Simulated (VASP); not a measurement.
# YAu (R3m) in VASP: further runs

The runs below take YAu through single point, with PBEsol.

Program: VASP 6.6.1. These are calculated values, not measurements. Logs are shortened: lines on timing, memory, paths and dates and some standing lists are left out, and cuts for length are marked.

## Step 1: The cell of the first run

Symmetry: R3m, No. 160, trigonal system. Conventional cell: a = 5.033 Å, b = 5.033 Å, c = 6.164 Å, α = 90.00°, β = 90.00°, γ = 120.00°. Within 4.0 Å of Y (site symmetry 3m) lie 8 Au at 3.03 to 3.13 Å and 6 Y at 3.56 Å. Within 4.0 Å of Au (site symmetry 3m) lie 8 Y at 3.03 to 3.13 Å and 6 Au at 3.56 Å.

## Step 2: Single point, PBEsol

Input file INCAR:

```
ALGO = Normal
EDIFF = 1E-6
ENCUT = 520
GGA = PS
ISIF = 2
ISMEAR = 0
LASPH = True
LCHARG = False
LREAL = False
LWAVE = False
NBANDS = 18
NELM = 100
PREC = Accurate
SIGMA = 0.15
```

Input file KPOINTS:

```
k-points
0
Gamma
  14 14 14
```

Input file POSCAR:

```
YAu
1.0
    3.5590000000      0.0000000000      0.0000000000
    0.0000000000      3.5590000000      0.0000000000
    0.0000000000      0.0000000000      3.5590000000
Y Au
1 1
Direct
    0.5000000000      0.5000000000      0.5000000000
    0.0081111305      0.0081111305      0.0081111305
```

Potentials or basis: VASP PAW PBE potentials, release 64 (Y_sv, Au).

On the command line:

```
$ cat potpaw_PBE.64/Y_sv/POTCAR potpaw_PBE.64/Au/POTCAR > POTCAR
$ mpirun -np 1 vasp_std > vasp.out
```

OUTCAR:

```text
EDIFF = 1E-6
   ENCUT = 520
   GGA = PS
   ISIF = 2
   ISMEAR = 0
   LASPH = True
   LREAL = False
   NELM = 100
   PREC = Accurate

 ion  position               nearest neighbor table
   1  0.500  0.500  0.500-   2 3.03   2 3.07   2 3.07   2 3.07   2 3.10   2 3.10   2 3.10   2 3.13

   2  0.008  0.008  0.008-   1 3.03   1 3.07   1 3.07   1 3.07   1 3.10   1 3.10   1 3.10   1 3.13

  LATTYP: Found a simple cubic cell.
 ALAT       =     3.5590000000

  Lattice vectors:

 A1 = (   3.5590000000,   0.0000000000,   0.0000000000)
 A2 = (   0.0000000000,   3.5590000000,   0.0000000000)
 A3 = (   0.0000000000,   0.0000000000,   3.5590000000)

Analysis of symmetry for initial positions (statically):
=====================================================================
 Subroutine PRICEL returns:
 Original cell was already a primitive cell.

 Routine SETGRP: Setting up the symmetry group for a
 simple cubic supercell.

 Subroutine GETGRP returns: Found  6 space group operations
 (whereof  6 operations were pure point group operations)
 out of a pool of 48 trial point group operations.

The static configuration has the point symmetry C_3v.

Analysis of symmetry for dynamics (positions and initial velocities):
=====================================================================
 Subroutine PRICEL returns:
 Original cell was already a primitive cell.

 Routine SETGRP: Setting up the symmetry group for a
 simple cubic supercell.

 Subroutine GETGRP returns: Found  6 space group operations
 (whereof  6 operations were pure point group operations)
 out of a pool of 48 trial point group operations.

The dynamic configuration has the point symmetry C_3v.

 Subroutine INISYM returns: Found  6 space group operations
 (whereof  6 operations are pure point group operations),
 and found     1 'primitive' translations

----------------------------------------------------------------------------------------

                                     Primitive cell

  volume of cell :      45.0800

  direct lattice vectors                    reciprocal lattice vectors
     3.559000000  0.000000000  0.000000000     0.280977803  0.000000000  0.000000000
     0.000000000  3.559000000  0.000000000     0.000000000  0.280977803  0.000000000
     0.000000000  0.000000000  3.559000000     0.000000000  0.000000000  0.280977803

  length of vectors
     3.559000000  3.559000000  3.559000000     0.280977803  0.280977803  0.280977803

  position of ions in fractional coordinates (direct lattice)
     0.500000000  0.500000000  0.500000000
     0.008111130  0.008111130  0.008111130

  ion indices of the primitive-cell ions
   primitive index   ion index
                 1           1
                 2           2

----------------------------------------------------------------------------------------

 KPOINTS: k-points

Automatic generation of k-mesh.
 Grid dimensions read from file:
 generate k-points for:   14   14   14

 Generating k-lattice:

  Cartesian coordinates                     Fractional coordinates (reciprocal lattice)
     0.020069843  0.000000000  0.000000000     0.071428571  0.000000000  0.000000000
     0.000000000  0.020069843  0.000000000     0.000000000  0.071428571  0.000000000
     0.000000000  0.000000000  0.020069843     0.000000000  0.000000000  0.071428571

  Length of vectors
     0.020069843  0.020069843  0.020069843

  Shift w.r.t. Gamma in fractional coordinates (k-lattice)
     0.000000000  0.000000000  0.000000000

 Subroutine IBZKPT returns following result:
 ===========================================

 Found    288 irreducible k-points:

 Following reciprocal coordinates:
            Coordinates               Weight
  0.000000  0.000000  0.000000      1.000000
  0.071429  0.000000  0.000000      6.000000
  0.142857  0.000000  0.000000      6.000000
  0.214286  0.000000  0.000000      6.000000
  0.285714  0.000000  0.000000      6.000000
  0.357143  0.000000  0.000000      6.000000
[... 16 lines left out ...]
 -0.142857  0.142857  0.000000      6.000000
  0.214286  0.142857  0.000000     12.000000
 [... further k-points ...]
   k-points           NKPTS =    288   k-points in BZ     NKDIM =    288   number of bands    NBANDS=     18
   number of dos      NEDOS =    301   number of ions     NIONS =      2
   total plane-waves  NPLWV =  21952
   dimension x,y,z NGX =    28 NGY =   28 NGZ =   28
   dimension x,y,z NGXF=    56 NGYF=   56 NGZF=   56
   ions per type =               1   1
   NGX,Y,Z   is equivalent  to a cutoff of  13.08, 13.08, 13.08 a.u.
   NGXF,Y,Z  is equivalent  to a cutoff of  26.16, 26.16, 26.16 a.u.
 SYSTEM =  unknown system
   PREC   = accura    normal or accurate (medium, high low for compatibility)
   ISTART =      0    job   : 0-new  1-cont  2-samecut
   ICHARG =      2    charge: 1-file 2-atom 10-const
   ISPIN  =      1    spin polarized calculation?
   LNONCOLLINEAR =      F non collinear calculations
   LSORBIT =      F    spin-orbit coupling
   LASPH  =      T    aspherical Exc in radial PAW
   ENCUT  =  520.0 eV  38.22 Ry    6.18 a.u.   6.62  6.62  6.62*2*pi/ulx,y,z
   NELM   =    100;   NELMIN=  2; NELMDL= -5     # of ELM steps
   EDIFF  = 0.1E-05   stopping-criterion for ELM
   LREAL  =      F    real-space projection
   EDIFFG = 0.1E-04   stopping-criterion for IOM
   NSW    =      0    number of steps for IOM
   IBRION =     -1    ionic relax: 0-MD 1-quasi-New 2-CG
   NFREE  =      0    steps in history (QN), initial steepest desc. (CG)
   ISIF   =      2    stress and relaxation
   ISYM   =      2    0-nonsym 1-usesym 2-fastsym
   POTIM  = 0.5000    time-step for ionic-motion
   TEBEG  =    0.0;   TEEND  =   0.0 temperature during run
   PSTRESS=    0.0 pullay stress
   NELECT =      22.0000    total number of electrons
   NUPDOWN=      -1.0000    fix difference up-down
   EMIN   =  10.00;   EMAX   =-10.00  energy-range for DOS
   EFERMI =   0.00;   METHOD = LEGACY
   ISMEAR =     0;   SIGMA  =   0.15  broadening in eV -4-tet -1-fermi 0-gaus
   EFERMI_NEDOS =   21; number of points for ismear=-14 and -15
   IALGO  =     38    algorithm
   IMIX   =      4    mixing-type and parameters
     AMIX     =   0.40;   BMIX     =  1.00
     AMIX_MAG =   1.60;   BMIX_MAG =  1.00
  volume/ion in A,a.u.               =      22.54       152.11
  Fermi-wavevector in a.u.,A,eV,Ry     =   1.288905  2.435678 22.603050  1.661277
  Thomas-Fermi vector in A             =   2.420831
   LORBIT       =      0    0 simple, 1 ext, 2 COOP (PROOUT), +10 PAW based schemes
   GGA     = PS    functional components
   LHFCALC =     F    Hartree Fock is set to
   AEXX    =    0.0000 exact exchange contribution
   IVDW    =     0    specifies the selected vdW correction
   LEPSILON=     F    determine dielectric tensor
   LRPA    =     F    only Hartree local field effects (RPA)
 non-spin polarized calculation
 Gauss-broadening in eV      SIGMA  =   0.15
  energy-cutoff  :      520.00
  volume of cell :       45.08
 maximum number of plane-waves:      1237
   NGX = 13   NGY = 13   NGZ = 13

 number of electron      22.0000000 magnetization

 Free energy of the ion-electron system (eV)
  ---------------------------------------------------
  ext. energy  EPLUGINS =         0.00000000
  ---------------------------------------------------
  free energy    TOTEN  =       -12.48726089 eV

  energy without entropy =      -12.47474933  energy(sigma->0) =      -12.48100511

 E-fermi :   6.1879     XC(G=0): -11.2170

 val. band max:        6.1807818220   @ k =   0.5000   0.5000   0.5000
 cond. band min:       6.1893133863   @ k =   0.5000   0.0000   0.0000
 fundamental gap:      0.0085315643
 Fermi energy:         6.1878865677

 k-point     1 :       0.0000    0.0000    0.0000
  band No.  band energies     occupation
      1     -36.7126      2.00000
      2     -16.5790      2.00000
      3     -16.5785      2.00000
      4     -16.5785      2.00000
      5      -1.4100      2.00000
      6       0.5252      2.00000
[... 10 lines left out ...]
     17      11.9096      0.00000
     18      11.9096      0.00000

 k-point     2 :       0.0714    0.0000    0.0000
  band No.  band energies     occupation
      1     -36.7113      2.00000
      2     -16.5977      2.00000
      3     -16.5776      2.00000
      4     -16.5773      2.00000
      5      -1.3247      2.00000
      6       0.5448      2.00000
[... 10 lines left out ...]
     17      12.4632      0.00000
     18      12.4652      0.00000

 k-point     3 :       0.1429    0.0000    0.0000
  band No.  band energies     occupation
      1     -36.7077      2.00000
      2     -16.6508      2.00000
      3     -16.5744      2.00000
      4     -16.5740      2.00000
      5      -1.0752      2.00000
      6       0.6012      2.00000
[... 10 lines left out ...]
     17      13.4265      0.00000
     18      13.4323      0.00000

 k-point     4 :       0.2143    0.0000    0.0000
  band No.  band energies     occupation
      1     -36.7025      2.00000
      2     -16.7263      2.00000
      3     -16.5697      2.00000
      4     -16.5693      2.00000
      5      -0.6824      2.00000
      6       0.6860      2.00000
[... 375 lines left out ...]
      4     -16.5693      2.00000
      5      -0.7702      2.00000
      6       0.7093      2.00000
[... 10 lines left out ...]
     17      12.5810      0.00000
     18      14.2169      0.00000

 k-point    23 :      -0.1429    0.1429    0.0000
  band No.  band energies     occupation
      1     -36.7029      2.00000
      2     -16.6521      2.00000
      3     -16.6370      2.00000
      4     -16.5692      2.00000
      5      -0.7702      2.00000
      6       0.7093      2.00000
[... 10 lines left out ...]
     17      12.5789      0.00000
     18      14.2157      0.00000

 k-point    24 :       0.2143    0.1429    0.0000
  band No.  band energies     occupation
      1     -36.6978      2.00000
      2     -16.7194      2.00000
      3     -16.6367      2.00000
      4     -16.5640      2.00000
      5      -0.4209      2.00000
      6       0.7937      2.00000
[... 10 lines left out ...]
     17      13.2011      0.00000
     18      14.9966      0.00000

 [... further k-points ...]

------------------------ aborting loop because EDIFF is reached ----------------------------------------

  FORCE on cell =-STRESS in cart. coord.  units (eV):
  Direction    XX          YY          ZZ          XY          YZ          ZX
  --------------------------------------------------------------------------------------
  -------------------------------------------------------------------------------------
  Total       -0.2241508     -0.2241508     -0.2241508      0.0107772      0.0107772      0.0107772
  in kB       -7.9664897     -7.9664897     -7.9664897      0.3830303      0.3830303      0.3830303
  external PRESSURE =      -7.9664897 kB  Pullay stress =       0.0000000 kB

 VOLUME and BASIS-vectors are now :
 -----------------------------------------------------------------------------
  energy-cutoff  :      520.00
  volume of cell :       45.08
      direct lattice vectors                 reciprocal lattice vectors
     3.559000000  0.000000000  0.000000000     0.280977803  0.000000000  0.000000000
     0.000000000  3.559000000  0.000000000     0.000000000  0.280977803  0.000000000
     0.000000000  0.000000000  3.559000000     0.000000000  0.000000000  0.280977803

 POSITION                                       TOTAL-FORCE (eV/Angst)
 -----------------------------------------------------------------------------------
      1.77950      1.77950      1.77950         0.065651      0.065651      0.065651
      0.02887      0.02887      0.02887        -0.065651     -0.065651     -0.065651
 -----------------------------------------------------------------------------------
    total drift:                               -0.000033     -0.000033     -0.000033

  FREE ENERGIE OF THE ION-ELECTRON SYSTEM (eV)
  ---------------------------------------------------
  free  energy   TOTEN  =       -12.4872608899 eV

  energy  without entropy=      -12.4747493325  energy(sigma->0) =      -12.48100511
```

Wall time 76 s (1 thread of Intel Xeon 6975P-C (Granite Rapids), shared host); peak memory 0.39 GiB.

What came out:

```yaml
Free_energy: -12.4873 eV
Pressure: -0.8 GPa
Largest_force: 0.114 eV/Å
Band_gap_on_the_k_mesh: zero (bands 11 and 12 overlap by 2.68 eV)
```

Forces in eV/Å, atoms in the order of the input:
```
Y    0.066  0.066  0.066
Au  -0.066 -0.066 -0.066
```

Caveat: the cell differs from its parent crystal (all Au atoms moved -0.050 Å, as atom 2 towards its neighbour atom 1 (Y) at 3.082 Å); the PAW data sets were made with another functional, which shifts forces and pressure a little; spin-orbit coupling is left out, which moves the levels of the heavy elements.

## Step 3: Single point, PBEsol

Input file INCAR:

```
SYSTEM = YAu
PREC = Accurate
ENCUT = 520
EDIFF = 1E-6
ISMEAR = 0
SIGMA = 0.15
LREAL = .False.
LASPH = .True.
NELM = 100
ALGO = Normal
ISIF = 2
LWAVE = .False.
LCHARG = .False.
GGA = PS
NBANDS = 18
```

Input file KPOINTS:

```
Automatic mesh
0
Gamma
  14 14 14
  0 0 0
```

POSCAR, as its differences from that of step 2:

```diff
@@ -9,2 +9,2 @@
     0.5000000000      0.5000000000      0.5000000000
-    0.0081111305      0.0081111305      0.0081111305
+   -0.0121666958     -0.0121666958     -0.0121666958
```

Potentials or basis: VASP PAW PBE potentials, release 64 (Y_sv, Au).

On the command line:

```
$ cat potpaw_PBE.64/Y_sv/POTCAR potpaw_PBE.64/Au/POTCAR > POTCAR
$ mpirun -np 1 vasp_std > vasp.out
```

Wall time 76 s (1 thread of Intel Xeon 6975P-C (Granite Rapids), shared host); peak memory 0.38 GiB.

The run converged. Its results:

| Quantity | Value |
| --- | --- |
| Free energy | -12.4837 eV |
| Pressure | -0.7 GPa |
| Largest force | 0.172 eV/Å |
| Band gap on the k mesh | zero (bands 11 and 12 overlap by 2.67 eV) |

Forces on the atoms (eV/Å):
```
Y   -0.099 -0.099 -0.099
Au   0.099  0.099  0.099
```

Stress tensor (GPa, compression positive):
```
-0.72  0.09  0.09
 0.09 -0.72  0.09
 0.09  0.09 -0.72
```

Levels at points of the mesh, in eV from the Fermi level:
```
           k point  band 7  band 8  band 9  band 10  band 11  band 12  band 13  band 14  band 15  band 16
(0.00, 0.00, 0.00)   -5.66   -4.43   -4.42    -4.42     0.91     0.91     4.51     4.51     4.52     5.73
(0.50, 0.00, 0.00)   -4.59   -4.59   -4.27    -3.36    -2.95     0.01     1.40     1.41     3.99     5.49
(0.50, 0.50, 0.00)   -4.98   -4.97   -3.72    -2.76     0.22     0.23     1.45     3.79     3.79     5.35
(0.50, 0.50, 0.50)   -5.00   -3.69   -3.69    -1.77    -1.76    -1.76     0.00     5.50     5.50     6.96
```

Caveat: the cell differs from its parent crystal (all Au atoms moved +0.075 Å, as atom 2 towards its neighbour atom 1 (Y) at 3.082 Å); the PAW data sets were made with another functional, which shifts forces and pressure a little; spin-orbit coupling is left out, which moves the levels of the heavy elements.

## Step 4: Single point, PBEsol

Input file INCAR:

```
SYSTEM = YAu
PREC = Accurate
ENCUT = 520
EDIFF = 1E-6
ISMEAR = 0
SIGMA = 0.15
LREAL = .FALSE.
LASPH = .TRUE.
NELM = 100
ALGO = Normal
ISIF = 2
LWAVE = .FALSE.
LCHARG = .FALSE.
GGA = PS
NBANDS = 18
```

Input file KPOINTS:

```
regular mesh
0
G
  14 14 14
  0 0 0
```

POSCAR, as its differences from that of step 3:

```diff
@@ -9,2 +9,2 @@
     0.5000000000      0.5000000000      0.5000000000
-   -0.0121666958     -0.0121666958     -0.0121666958
+    0.0162222610      0.0162222610      0.0162222610
```

Potentials or basis: VASP PAW PBE potentials, release 64 (Y_sv, Au).

On the command line:

```
$ cat potpaw_PBE.64/Y_sv/POTCAR potpaw_PBE.64/Au/POTCAR > POTCAR
$ mpirun -np 1 vasp_std > vasp.out
```

OUTCAR:

```text
SYSTEM = YAu
   PREC = Accurate
   ENCUT = 520
   EDIFF = 1E-6
   ISMEAR = 0
   LREAL = .FALSE.
   LASPH = .TRUE.
   NELM = 100
   ISIF = 2
   GGA = PS

 ion  position               nearest neighbor table
   1  0.500  0.500  0.500-   2 2.98   2 3.05   2 3.05   2 3.05   2 3.12   2 3.12   2 3.12   2 3.18

   2  0.016  0.016  0.016-   1 2.98   1 3.05   1 3.05   1 3.05   1 3.12   1 3.12   1 3.12   1 3.18

  LATTYP: Found a simple cubic cell.
 ALAT       =     3.5590000000

  Lattice vectors:

 A1 = (   3.5590000000,   0.0000000000,   0.0000000000)
[... 691 lines left out ...]

  FORCE on cell =-STRESS in cart. coord.  units (eV):
  Direction    XX          YY          ZZ          XY          YZ          ZX
  --------------------------------------------------------------------------------------
  -------------------------------------------------------------------------------------
  Total       -0.1717578     -0.1717578     -0.1717578      0.0434528      0.0434528      0.0434528
  in kB       -6.1044002     -6.1044002     -6.1044002      1.5443434      1.5443434      1.5443434
  external PRESSURE =      -6.1044002 kB  Pullay stress =       0.0000000 kB

 VOLUME and BASIS-vectors are now :
 -----------------------------------------------------------------------------
  energy-cutoff  :      520.00
  volume of cell :       45.08
      direct lattice vectors                 reciprocal lattice vectors
     3.559000000  0.000000000  0.000000000     0.280977803  0.000000000  0.000000000
     0.000000000  3.559000000  0.000000000     0.000000000  0.280977803  0.000000000
     0.000000000  0.000000000  3.559000000     0.000000000  0.000000000  0.280977803

 POSITION                                       TOTAL-FORCE (eV/Angst)
 -----------------------------------------------------------------------------------
      1.77950      1.77950      1.77950         0.134157      0.134157      0.134157
      0.05774      0.05774      0.05774        -0.134157     -0.134157     -0.134157
 -----------------------------------------------------------------------------------
    total drift:                               -0.000089     -0.000089     -0.000089

  FREE ENERGIE OF THE ION-ELECTRON SYSTEM (eV)
  ---------------------------------------------------
  free  energy   TOTEN  =       -12.4786404766 eV

  energy  without entropy=      -12.4664365648  energy(sigma->0) =      -12.47253852
```

It took 75 s on 1 thread of Intel Xeon 6975P-C (Granite Rapids), shared host; peak memory 0.39 GiB.

What came out:

| Item | Value |
| --- | --- |
| Free energy | -12.4786 eV |
| Pressure | -0.6 GPa |
| Largest force | 0.232 eV/Å |
| Band gap on the k mesh | zero (bands 11 and 12 overlap by 2.66 eV) |

Forces in eV/Å, atoms in the order of the input:
```
Y    0.134  0.134  0.134
Au  -0.134 -0.134 -0.134
```

Stress tensor (GPa, compression positive):
```
-0.61  0.15  0.15
 0.15 -0.61  0.15
 0.15  0.15 -0.61
```

Caveat: the cell differs from its parent crystal (all Au atoms moved -0.100 Å, as atom 2 towards its neighbour atom 1 (Y) at 3.082 Å); the PAW data sets were made with another functional, which shifts forces and pressure a little; spin-orbit coupling is left out, which moves the levels of the heavy elements.

## Step 5: The runs side by side

```tsv
cell	gap on the mesh (eV)	pressure (GPa)	largest force (eV/Å)
as given, atomic positions A	none	-0.8	0.11
as given, atomic positions B	none	-0.7	0.17
as given, atomic positions C	none	-0.6	0.23
```

Alike in all rows: task single point; level PBEsol; potentials or basis VASP PAW PBE potentials, release 64 (Y_sv, Au); no spin polarisation; k mesh 14 × 14 × 14; cutoff (eV) 520; smearing gaussian 0.15 eV.

Caveats: the PAW data sets were made with another functional, which shifts forces and pressure a little; spin-orbit coupling is left out, which moves the levels of the heavy elements.

Absolute energies hang on the potentials; compare differences alone.

The gap in the log of VASP goes by the Fermi energy; the results here count the filled bands.